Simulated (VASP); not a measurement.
# ScPt (P4mm) in VASP: notebook

The runs below take ScPt through single point, with PBEsol.

Program: VASP 6.6.1. These are calculated values, not measurements. Logs are shortened: lines on timing, memory, paths and dates and some standing lists are left out, and cuts for length are marked.

## (1) The cell of the first run

The structure is tetragonal, space group P4mm (No. 99). The conventional cell has a = 3.270 Å, b = 3.270 Å, c = 3.270 Å, α = 90.00°, β = 90.00°, γ = 90.00°. Sc (site symmetry 4mm) has 8 Pt at 2.67 to 3.02 Å and 6 Sc at 3.27 Å within 3.5 Å. Within 3.5 Å of Pt (site symmetry 4mm) lie 8 Sc at 2.67 to 3.02 Å and 6 Pt at 3.27 Å.

## (2) Single point, PBEsol (all Sc atoms moved -0.300 Å, as atom 1 along Cartesian [0 0 1])

File INCAR:

```
SYSTEM = ScPt
PREC = Accurate ; ENCUT = 520
EDIFF = 1E-6 ; ISMEAR = 0
SIGMA = 0.15 ; LREAL = .FALSE.
LASPH = .TRUE. ; NELM = 60
ALGO = Fast ; ISIF = 2
LWAVE = .FALSE. ; LCHARG = .FALSE.
GGA = PS ; NBANDS = 18
```

File KPOINTS:

```
Automatic mesh
0
G
  14 14 14
  0 0 0
```

File POSCAR:

```
ScPt
1.0
    3.2700000000      0.0000000000      0.0000000000
    0.0000000000      3.2700000000      0.0000000000
    0.0000000000      0.0000000000      3.2700000000
Sc Pt
1 1
Direct
    0.5000000000      0.5000000000      0.4082568807
    0.0000000000      0.0000000000      0.0000000000
```

Potentials or basis: VASP PAW PBE potentials, release 64 (Sc_sv, Pt).

On the command line:

```console
$ cat potpaw_PBE.64/Sc_sv/POTCAR potpaw_PBE.64/Pt/POTCAR > POTCAR
$ mpirun -np 1 vasp_std > vasp.out
```

OUTCAR:

```text
SYSTEM = ScPt
   PREC = Accurate
   ENCUT = 520
   EDIFF = 1E-6
   ISMEAR = 0
   LREAL = .FALSE.
   LASPH = .TRUE.
   NELM = 60
   ISIF = 2
   GGA = PS

 ion  position               nearest neighbor table
   1  0.500  0.500  0.408-   2 2.67   2 2.67   2 2.67   2 2.67   2 3.02   2 3.02   2 3.02   2 3.02

   2  0.000  0.000  0.000-   1 2.67   1 2.67   1 2.67   1 2.67   1 3.02   1 3.02   1 3.02   1 3.02

  LATTYP: Found a simple cubic cell.
 ALAT       =     3.2700000000

  Lattice vectors:

 A1 = (   3.2700000000,   0.0000000000,   0.0000000000)
 A2 = (   0.0000000000,   3.2700000000,   0.0000000000)
 A3 = (   0.0000000000,   0.0000000000,   3.2700000000)

Analysis of symmetry for initial positions (statically):
=====================================================================
 Subroutine PRICEL returns:
 Original cell was already a primitive cell.

 Routine SETGRP: Setting up the symmetry group for a
 simple cubic supercell.

 Subroutine GETGRP returns: Found  8 space group operations
 (whereof  8 operations were pure point group operations)
 out of a pool of 48 trial point group operations.

The static configuration has the point symmetry C_4v.

Analysis of symmetry for dynamics (positions and initial velocities):
=====================================================================
 Subroutine PRICEL returns:
 Original cell was already a primitive cell.

 Routine SETGRP: Setting up the symmetry group for a
 simple cubic supercell.

 Subroutine GETGRP returns: Found  8 space group operations
 (whereof  8 operations were pure point group operations)
 out of a pool of 48 trial point group operations.

The dynamic configuration has the point symmetry C_4v.

 Subroutine INISYM returns: Found  8 space group operations
 (whereof  8 operations are pure point group operations),
 and found     1 'primitive' translations

----------------------------------------------------------------------------------------

                                     Primitive cell

  volume of cell :      34.9658

  direct lattice vectors                    reciprocal lattice vectors
     3.270000000  0.000000000  0.000000000     0.305810398  0.000000000  0.000000000
     0.000000000  3.270000000  0.000000000     0.000000000  0.305810398  0.000000000
     0.000000000  0.000000000  3.270000000     0.000000000  0.000000000  0.305810398

  length of vectors
     3.270000000  3.270000000  3.270000000     0.305810398  0.305810398  0.305810398

  position of ions in fractional coordinates (direct lattice)
[... 72 lines left out ...]
   ICHARG =      2    charge: 1-file 2-atom 10-const
   ISPIN  =      1    spin polarized calculation?
   LNONCOLLINEAR =      F non collinear calculations
   LSORBIT =      F    spin-orbit coupling
   LASPH  =      T    aspherical Exc in radial PAW
   ENCUT  =  520.0 eV  38.22 Ry    6.18 a.u.   6.08  6.08  6.08*2*pi/ulx,y,z
   NELM   =     60;   NELMIN=  2; NELMDL= -5     # of ELM steps
   EDIFF  = 0.1E-05   stopping-criterion for ELM
   LREAL  =      F    real-space projection
[... 7 lines left out ...]
   TEBEG  =    0.0;   TEEND  =   0.0 temperature during run
   PSTRESS=    0.0 pullay stress
   NELECT =      21.0000    total number of electrons
   NUPDOWN=      -1.0000    fix difference up-down
   EMIN   =  10.00;   EMAX   =-10.00  energy-range for DOS
   EFERMI =   0.00;   METHOD = LEGACY
   ISMEAR =     0;   SIGMA  =   0.15  broadening in eV -4-tet -1-fermi 0-gaus
   EFERMI_NEDOS =   21; number of points for ismear=-14 and -15
   IALGO  =     68    algorithm
   IMIX   =      4    mixing-type and parameters
     AMIX     =   0.40;   BMIX     =  1.00
     AMIX_MAG =   1.60;   BMIX_MAG =  1.00
  volume/ion in A,a.u.               =      17.48       117.98
  Fermi-wavevector in a.u.,A,eV,Ry     =   1.381233  2.610151 25.957245  1.907804
  Thomas-Fermi vector in A             =   2.506036
   LORBIT       =      0    0 simple, 1 ext, 2 COOP (PROOUT), +10 PAW based schemes
   GGA     = PS    functional components
   LHFCALC =     F    Hartree Fock is set to
   AEXX    =    0.0000 exact exchange contribution
   IVDW    =     0    specifies the selected vdW correction
   LEPSILON=     F    determine dielectric tensor
   LRPA    =     F    only Hartree local field effects (RPA)
 non-spin polarized calculation
 RMM-DIIS sequential band-by-band and
 Gauss-broadening in eV      SIGMA  =   0.15
  energy-cutoff  :      520.00
  volume of cell :       34.97
 maximum number of plane-waves:       968
   NGX = 13   NGY = 13   NGZ = 13

 number of electron      20.9999996 magnetization

 Free energy of the ion-electron system (eV)
  ---------------------------------------------------
  ext. energy  EPLUGINS =         0.00000000
  ---------------------------------------------------
  free energy    TOTEN  =       -15.81069466 eV

  energy without entropy =      -15.79857058  energy(sigma->0) =      -15.80463262

 E-fermi :   7.8636     XC(G=0): -12.0869

 val. band max:        7.8582926814   @ k =   0.2857   0.4286   0.4286
 cond. band min:       7.8708654410   @ k =   0.4286   0.0000   0.5000
 fundamental gap:      0.0125727596
 Fermi energy:         7.8635529595

 k-point     1 :       0.0000    0.0000    0.0000
  band No.  band energies     occupation
      1     -41.5925      2.00000
      2     -20.2456      2.00000
      3     -20.2205      2.00000
      4     -20.2205      2.00000
      5      -0.2152      2.00000
      6       2.4831      2.00000
[... 481 lines left out ...]
      5       1.2086      2.00000
      6       3.0705      2.00000
[... 10 lines left out ...]
     17      18.0609      0.00000
     18      18.4424      0.00000

 [... further k-points ...]

------------------------ aborting loop because EDIFF is reached ----------------------------------------

  FORCE on cell =-STRESS in cart. coord.  units (eV):
  Direction    XX          YY          ZZ          XY          YZ          ZX
  --------------------------------------------------------------------------------------
  -------------------------------------------------------------------------------------
  Total        0.6861580      0.6861580      0.3356885      0.0000000     -0.0000000      0.0000000
  in kB       31.4406472     31.4406472     15.3816822      0.0000000     -0.0000000      0.0000000
  external PRESSURE =      26.0876589 kB  Pullay stress =       0.0000000 kB

 VOLUME and BASIS-vectors are now :
 -----------------------------------------------------------------------------
  energy-cutoff  :      520.00
  volume of cell :       34.97
      direct lattice vectors                 reciprocal lattice vectors
     3.270000000  0.000000000  0.000000000     0.305810398  0.000000000  0.000000000
     0.000000000  3.270000000  0.000000000     0.000000000  0.305810398  0.000000000
     0.000000000  0.000000000  3.270000000     0.000000000  0.000000000  0.305810398

 POSITION                                       TOTAL-FORCE (eV/Angst)
 -----------------------------------------------------------------------------------
      1.63500      1.63500      1.33500         0.000000     -0.000000      1.192448
      0.00000      0.00000      0.00000        -0.000000      0.000000     -1.192448
 -----------------------------------------------------------------------------------
    total drift:                                0.000000      0.000000     -0.001631

  FREE ENERGIE OF THE ION-ELECTRON SYSTEM (eV)
  ---------------------------------------------------
  free  energy   TOTEN  =       -15.8106946571 eV

  energy  without entropy=      -15.7985705789  energy(sigma->0) =      -15.80463262
```

OSZICAR:

```text
N       E                     dE             d eps       ncg     rms          rms(c)
DAV:   1     0.197692837669E+03    0.19769E+03   -0.10415E+04 10552   0.121E+03
DAV:   2    -0.726239210014E+01   -0.20496E+03   -0.19800E+03 10572   0.367E+02
DAV:   3    -0.169122587473E+02   -0.96499E+01   -0.91257E+01 13110   0.866E+01
DAV:   4    -0.171548292604E+02   -0.24257E+00   -0.24145E+00 14764   0.143E+01
DAV:   5    -0.171582323559E+02   -0.34031E-02   -0.34028E-02 13260   0.141E+00    0.106E+01
RMM:   6    -0.159983554650E+02    0.11599E+01   -0.10910E+00 11208   0.122E+01    0.449E+00
RMM:   7    -0.158327050771E+02    0.16565E+00   -0.16164E+00 14205   0.975E+00    0.116E+00
RMM:   8    -0.158163843513E+02    0.16321E-01   -0.10669E-01 13086   0.342E+00    0.670E-01
RMM:   9    -0.158113549373E+02    0.50294E-02   -0.26397E-02 12574   0.156E+00    0.423E-01
RMM:  10    -0.158106558485E+02    0.69909E-03   -0.46939E-03 14898   0.602E-01    0.948E-02
RMM:  11    -0.158106992435E+02   -0.43395E-04   -0.54863E-04 14847   0.221E-01    0.508E-02
RMM:  12    -0.158106941891E+02    0.50543E-05   -0.13019E-04 14534   0.105E-01    0.102E-02
RMM:  13    -0.158106948894E+02   -0.70020E-06   -0.15861E-05 12988   0.397E-02    0.650E-03
RMM:  14    -0.158106946571E+02    0.23221E-06   -0.29464E-06  9694   0.240E-02
   1 F= -.15810695E+02 E0= -.15804633E+02  d E =-.121241E-01
```

stdout:

```text
POSCAR found type information on POSCAR ScPt
 POSCAR found :  2 types and       2 ions
 scaLAPACK will be used
 -----------------------------------------------------------------------------
|                                                                             |
|                                                                             |
|     You enforced a specific xc type in the INCAR file but a different       |
|     I HOPE YOU KNOW WHAT YOU ARE DOING!                                     |
|                                                                             |
 -----------------------------------------------------------------------------

 LDA part: xc-table for (Slater+PW92), standard interpolation
 POSCAR, INCAR and KPOINTS ok, starting setup
 FFT: planning ... GRIDC
 FFT: planning ... GRID_SOFT
 FFT: planning ... GRID
 WAVECAR not read
 entering main loop
```

Wall time 84 s (1 thread of Intel Xeon Platinum 8488C (Sapphire Rapids), shared host); peak memory 0.29 GiB.

What came out:

```
Free energy            : -15.8107 eV
Pressure               : 2.6 GPa
Largest force          : 1.192 eV/Å
Band gap on the k mesh : zero (an odd number of electrons rules out a gap without spin polarisation)
```

Forces on the atoms (eV/Å):
```
Sc   0.000  0.000  1.192
Pt   0.000  0.000 -1.192
```

Stress tensor (GPa, compression positive):
```
3.14 0.00 0.00
0.00 3.14 0.00
0.00 0.00 1.54
```

Levels at points of the mesh, in eV from the Fermi level:
```csv
k point,band 8,band 9,band 10,band 11,band 12,band 13
"(0.00, 0.00, 0.00)",-3.04,-2.76,-2.76,0.99,1.71,3.37
"(0.50, 0.00, 0.00)",-3.38,-3.26,-2.62,-0.99,0.41,1.53
"(0.00, 0.00, 0.50)",-3.22,-3.22,-2.69,-0.97,0.28,1.29
"(0.50, 0.50, 0.00)",-3.71,-1.66,-1.04,0.33,0.33,1.75
"(0.00, 0.50, 0.50)",-3.92,-1.65,-0.80,0.17,0.43,2.37
"(0.50, 0.50, 0.50)",-1.60,-1.56,-1.42,-1.28,-1.28,3.11
```

Caveat: the cell differs from its parent crystal (all Sc atoms moved -0.300 Å, as atom 1 along Cartesian [0 0 1]); the PAW data sets were made with another functional, which shifts forces and pressure a little; spin-orbit coupling is left out, which moves the levels of the heavy elements.

[end of part 1 of 2]
